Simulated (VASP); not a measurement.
# YTl (Pm-3m) in VASP: further runs

The runs below take YTl through single point, with LDA, PBEsol+D3(BJ).

Everything below comes from runs of VASP 6.6.1. Logs are shortened: lines on timing, memory, paths and dates and some standing lists are left out, and cuts for length are marked.

**1. The cell of the first run**

It takes space group Pm-3m (No. 221, cubic). The conventional cell has a = 3.691 Å, b = 3.691 Å, c = 3.691 Å, α = 90.00°, β = 90.00°, γ = 90.00°. Y (site symmetry m-3m) has 8 Tl at 3.20 Å and 6 Y at 3.69 Å within 4.2 Å. Tl (site symmetry m-3m) has 8 Y at 3.20 Å and 6 Tl at 3.69 Å within 4.2 Å.

**2. Single point, LDA**

File INCAR:

```
PREC = Accurate
ENCUT = 500
EDIFF = 1E-6
ISMEAR = 1
SIGMA = 0.15
LREAL = False
LASPH = True
NELM = 120
ALGO = Normal
ISIF = 2
LWAVE = False
LCHARG = False
NBANDS = 19
GGA_COMPAT = False
```

File KPOINTS:

```
regular mesh
0
Gamma
  7 7 7
```

File POSCAR:

```
YTl
1.0
    3.6907418750      0.0000000000      0.0000000000
    0.0000000000      3.6907418750      0.0000000000
    0.0000000000      0.0000000000      3.6907418750
Y Tl
1 1
Direct
    0.5000000000      0.5000000000      0.5000000000
    0.0000000000      0.0000000000      0.0000000000
```

Potentials or basis: VASP PAW LDA potentials, release 64 (Y_sv, Tl_d).

Launch:

```bash
$ cat potpaw_LDA.64/Y_sv/POTCAR potpaw_LDA.64/Tl_d/POTCAR > POTCAR
$ mpirun -np 1 vasp_std > vasp.out
```

OUTCAR:

```text
PREC = Accurate
   ENCUT = 500
   EDIFF = 1E-6
   ISMEAR = 1
   LREAL = False
   LASPH = True
   NELM = 120
   ISIF = 2

 ion  position               nearest neighbor table
   1  0.500  0.500  0.500-   2 3.20   2 3.20   2 3.20   2 3.20   2 3.20   2 3.20   2 3.20   2 3.20

   2  0.000  0.000  0.000-   1 3.20   1 3.20   1 3.20   1 3.20   1 3.20   1 3.20   1 3.20   1 3.20

  LATTYP: Found a simple cubic cell.
 ALAT       =     3.6907418750

  Lattice vectors:

 A1 = (   3.6907418750,   0.0000000000,   0.0000000000)
 A2 = (   0.0000000000,   3.6907418750,   0.0000000000)
 A3 = (   0.0000000000,   0.0000000000,   3.6907418750)

Analysis of symmetry for initial positions (statically):
=====================================================================
 Subroutine PRICEL returns:
 Original cell was already a primitive cell.

 Routine SETGRP: Setting up the symmetry group for a
 simple cubic supercell.

 Subroutine GETGRP returns: Found 48 space group operations
 (whereof 48 operations were pure point group operations)
 out of a pool of 48 trial point group operations.

The static configuration has the point symmetry O_h .

Analysis of symmetry for dynamics (positions and initial velocities):
=====================================================================
 Subroutine PRICEL returns:
 Original cell was already a primitive cell.

 Routine SETGRP: Setting up the symmetry group for a
 simple cubic supercell.

 Subroutine GETGRP returns: Found 48 space group operations
 (whereof 48 operations were pure point group operations)
 out of a pool of 48 trial point group operations.

The dynamic configuration has the point symmetry O_h .

 Subroutine INISYM returns: Found 48 space group operations
 (whereof 48 operations are pure point group operations),
 and found     1 'primitive' translations

----------------------------------------------------------------------------------------

                                     Primitive cell

  volume of cell :      50.2737

  direct lattice vectors                    reciprocal lattice vectors
     3.690741875  0.000000000  0.000000000     0.270948236  0.000000000  0.000000000
     0.000000000  3.690741875  0.000000000     0.000000000  0.270948236  0.000000000
     0.000000000  0.000000000  3.690741875     0.000000000  0.000000000  0.270948236

  length of vectors
     3.690741875  3.690741875  3.690741875     0.270948236  0.270948236  0.270948236

  position of ions in fractional coordinates (direct lattice)
     0.500000000  0.500000000  0.500000000
     0.000000000  0.000000000  0.000000000

  ion indices of the primitive-cell ions
   primitive index   ion index
                 1           1
                 2           2

----------------------------------------------------------------------------------------

 KPOINTS: regular mesh

Automatic generation of k-mesh.
 Grid dimensions read from file:
 generate k-points for:    7    7    7

 Generating k-lattice:

  Cartesian coordinates                     Fractional coordinates (reciprocal lattice)
     0.038706891  0.000000000  0.000000000     0.142857143  0.000000000  0.000000000
     0.000000000  0.038706891  0.000000000     0.000000000  0.142857143  0.000000000
     0.000000000  0.000000000  0.038706891     0.000000000  0.000000000  0.142857143

  Length of vectors
     0.038706891  0.038706891  0.038706891

  Shift w.r.t. Gamma in fractional coordinates (k-lattice)
     0.000000000  0.000000000  0.000000000

 Subroutine IBZKPT returns following result:
 ===========================================

 Found     20 irreducible k-points:

 Following reciprocal coordinates:
            Coordinates               Weight
  0.000000  0.000000  0.000000      1.000000
  0.142857  0.000000  0.000000      6.000000
  0.285714  0.000000  0.000000      6.000000
  0.428571  0.000000  0.000000      6.000000
  0.142857  0.142857  0.000000     12.000000
  0.285714  0.142857  0.000000     24.000000
[... 12 lines left out ...]
  0.428571  0.428571  0.285714     24.000000
  0.428571  0.428571  0.428571      8.000000
   k-points           NKPTS =     20   k-points in BZ     NKDIM =     20   number of bands    NBANDS=     19
   number of dos      NEDOS =    301   number of ions     NIONS =      2
   total plane-waves  NPLWV =  21952
   dimension x,y,z NGX =    28 NGY =   28 NGZ =   28
   dimension x,y,z NGXF=    56 NGYF=   56 NGZF=   56
   ions per type =               1   1
   NGX,Y,Z   is equivalent  to a cutoff of  12.61, 12.61, 12.61 a.u.
   NGXF,Y,Z  is equivalent  to a cutoff of  25.22, 25.22, 25.22 a.u.
 SYSTEM =  unknown system
   PREC   = accura    normal or accurate (medium, high low for compatibility)
   ISTART =      0    job   : 0-new  1-cont  2-samecut
   ICHARG =      2    charge: 1-file 2-atom 10-const
   ISPIN  =      1    spin polarized calculation?
   LNONCOLLINEAR =      F non collinear calculations
   LSORBIT =      F    spin-orbit coupling
   LASPH  =      T    aspherical Exc in radial PAW
   ENCUT  =  500.0 eV  36.75 Ry    6.06 a.u.   6.73  6.73  6.73*2*pi/ulx,y,z
   NELM   =    120;   NELMIN=  2; NELMDL= -5     # of ELM steps
   EDIFF  = 0.1E-05   stopping-criterion for ELM
   LREAL  =      F    real-space projection
   EDIFFG = 0.1E-04   stopping-criterion for IOM
   NSW    =      0    number of steps for IOM
   IBRION =     -1    ionic relax: 0-MD 1-quasi-New 2-CG
   NFREE  =      0    steps in history (QN), initial steepest desc. (CG)
   ISIF   =      2    stress and relaxation
   ISYM   =      2    0-nonsym 1-usesym 2-fastsym
   POTIM  = 0.5000    time-step for ionic-motion
   TEBEG  =    0.0;   TEEND  =   0.0 temperature during run
   PSTRESS=    0.0 pullay stress
   NELECT =      24.0000    total number of electrons
   NUPDOWN=      -1.0000    fix difference up-down
   EMIN   =  10.00;   EMAX   =-10.00  energy-range for DOS
   EFERMI =   0.00;   METHOD = LEGACY
   ISMEAR =     1;   SIGMA  =   0.15  broadening in eV -4-tet -1-fermi 0-gaus
   EFERMI_NEDOS =   21; number of points for ismear=-14 and -15
   IALGO  =     38    algorithm
   IMIX   =      4    mixing-type and parameters
     AMIX     =   0.40;   BMIX     =  1.00
     AMIX_MAG =   1.60;   BMIX_MAG =  1.00
  volume/ion in A,a.u.               =      25.14       169.63
  Fermi-wavevector in a.u.,A,eV,Ry     =   1.279474  2.417856 22.273479  1.637055
  Thomas-Fermi vector in A             =   2.411958
   LORBIT       =      0    0 simple, 1 ext, 2 COOP (PROOUT), +10 PAW based schemes
   GGA     = CA    functional components
   LHFCALC =     F    Hartree Fock is set to
   AEXX    =    0.0000 exact exchange contribution
   IVDW    =     0    specifies the selected vdW correction
   LEPSILON=     F    determine dielectric tensor
   LRPA    =     F    only Hartree local field effects (RPA)
 non-spin polarized calculation
 Methfessel and Paxton  Order N= 1 SIGMA  =   0.15
  energy-cutoff  :      500.00
  volume of cell :       50.27
 maximum number of plane-waves:      1309
 NGX is ok and might be reduce to    28
   NGX = 13   NGY = 13   NGZ = 13

 number of electron      24.0000003 magnetization

 Free energy of the ion-electron system (eV)
  ---------------------------------------------------
  ext. energy  EPLUGINS =         0.00000000
  ---------------------------------------------------
  free energy    TOTEN  =       -10.87989662 eV

  energy without entropy =      -10.88069600  energy(sigma->0) =      -10.88016308

 E-fermi :   6.3316     XC(G=0): -10.9680

 val. band max:        6.2837249645   @ k =   0.4286   0.0000   0.0000
 cond. band min:       6.3692104359   @ k =   0.4286   0.1429   0.0000
 fundamental gap:      0.0854854714
 Fermi energy:         6.3315705791

 k-point     1 :       0.0000    0.0000    0.0000
  band No.  band energies     occupation
      1     -36.2943      2.00000
      2     -16.3409      2.00000
      3     -16.3409      2.00000
      4     -16.3409      2.00000
      5      -5.5266      2.00000
      6      -5.5266      2.00000
[... 11 lines left out ...]
     18      10.0281      0.00000
     19      12.4290      0.00000

 k-point     2 :       0.1429    0.0000    0.0000
  band No.  band energies     occupation
      1     -36.2910      2.00000
      2     -16.3953      2.00000
      3     -16.3377      2.00000
      4     -16.3377      2.00000
      5      -5.5169      2.00000
      6      -5.4653      2.00000
[... 11 lines left out ...]
     18      11.3655      0.00000
     19      13.7352      0.00000

 k-point     3 :       0.2857    0.0000    0.0000
  band No.  band energies     occupation
      1     -36.2837      2.00000
      2     -16.5150      2.00000
      3     -16.3304      2.00000
      4     -16.3304      2.00000
      5      -5.4951      2.00000
      6      -5.3299      2.00000
[... 11 lines left out ...]
     18      13.0948      0.00000
     19      14.8977      0.00000

 k-point     4 :       0.4286    0.0000    0.0000
  band No.  band energies     occupation
      1     -36.2779      2.00000
      2     -16.6084      2.00000
      3     -16.3245      2.00000
      4     -16.3245      2.00000
      5      -5.4774      2.00000
      6      -5.2970      2.00000
[... 11 lines left out ...]
     18      14.2545      0.00000
     19      15.0196      0.00000

 k-point     5 :       0.1429    0.1429    0.0000
  band No.  band energies     occupation
      1     -36.2878      2.00000
      2     -16.3968      2.00000
      3     -16.3845      2.00000
      4     -16.3339      2.00000
      5      -5.4842      2.00000
      6      -5.4288      2.00000
[... 11 lines left out ...]
     18      12.1077      0.00000
     19      15.1252      0.00000
[... 246 lines left out ...]
      2     -16.4760      2.00000
      3     -16.4681      2.00000
      4     -16.4681      2.00000
      5      -5.4012      2.00000
      6      -5.3453      2.00000
[... 11 lines left out ...]
     18      12.6585      0.00000
     19      13.9914      0.00000

 k-point    18 :       0.4286    0.2857    0.2857
  band No.  band energies     occupation
      1     -36.2584      2.00000
      2     -16.5550      2.00000
      3     -16.4613      2.00000
      4     -16.4591      2.00000
      5      -5.4400      2.00000
      6      -5.3588      2.00000
[... 11 lines left out ...]
     18      13.7671      0.00000
     19      13.9383      0.00000

 k-point    19 :       0.4286    0.4286    0.2857
  band No.  band energies     occupation
      1     -36.2529      2.00000
      2     -16.5439      2.00000
      3     -16.5429      2.00000
      4     -16.4516      2.00000
      5      -5.4423      2.00000
      6      -5.3774      2.00000
[... 11 lines left out ...]
     18      12.8627      0.00000
     19      14.3849      0.00000

 k-point    20 :       0.4286    0.4286    0.4286
  band No.  band energies     occupation
      1     -36.2474      2.00000
      2     -16.5359      2.00000
      3     -16.5359      2.00000
      4     -16.5353      2.00000
      5      -5.4082      2.00000
      6      -5.3850      2.00000
[... 11 lines left out ...]
     18      12.2542      0.00000
     19      14.0144      0.00000

------------------------ aborting loop because EDIFF is reached ----------------------------------------

  FORCE on cell =-STRESS in cart. coord.  units (eV):
  Direction    XX          YY          ZZ          XY          YZ          ZX
  --------------------------------------------------------------------------------------
  -------------------------------------------------------------------------------------
  Total        0.0083067      0.0083067      0.0083067     -0.0000000     -0.0000000     -0.0000000
  in kB        0.2647274      0.2647274      0.2647274     -0.0000000     -0.0000000     -0.0000000
  external PRESSURE =       0.2647274 kB  Pullay stress =       0.0000000 kB

 VOLUME and BASIS-vectors are now :
 -----------------------------------------------------------------------------
  energy-cutoff  :      500.00
  volume of cell :       50.27
      direct lattice vectors                 reciprocal lattice vectors
     3.690741875  0.000000000  0.000000000     0.270948236  0.000000000  0.000000000
     0.000000000  3.690741875  0.000000000     0.000000000  0.270948236  0.000000000
     0.000000000  0.000000000  3.690741875     0.000000000  0.000000000  0.270948236

 POSITION                                       TOTAL-FORCE (eV/Angst)
 -----------------------------------------------------------------------------------
      1.84537      1.84537      1.84537         0.000000      0.000000      0.000000
      0.00000      0.00000      0.00000         0.000000      0.000000      0.000000
 -----------------------------------------------------------------------------------
    total drift:                               -0.000000      0.000000      0.000000

  FREE ENERGIE OF THE ION-ELECTRON SYSTEM (eV)
  ---------------------------------------------------
  free  energy   TOTEN  =       -10.8798966224 eV

  energy  without entropy=      -10.8806960043  energy(sigma->0) =      -10.88016308
```

Wall time 25 s (1 thread of Intel Xeon 8259CL, shared host); peak memory 0.16 GiB.

Results:

```yaml
Free_energy: -10.8799 eV
Pressure: 0.0 GPa
Band_gap_on_the_k_mesh: zero (band 12 reaches 6.37 eV, above the bottom of band 13 at 4.71 eV)
```

Levels at points of the mesh, in eV from the Fermi level:
| k point | band 8 | band 9 | band 10 | band 11 | band 12 | band 13 | band 14 | band 15 | band 16 | band 17 |
| --- | --- | --- | --- | --- | --- | --- | --- | --- | --- | --- |
| (0.00, 0.00, 0.00) | -11.57 | -11.57 | -9.30 | -0.14 | -0.14 | 3.22 | 3.22 | 3.22 | 3.70 | 3.70 |

Caveat: spin-orbit coupling is left out, which moves the levels of the heavy elements.

[end of part 1 of 2]
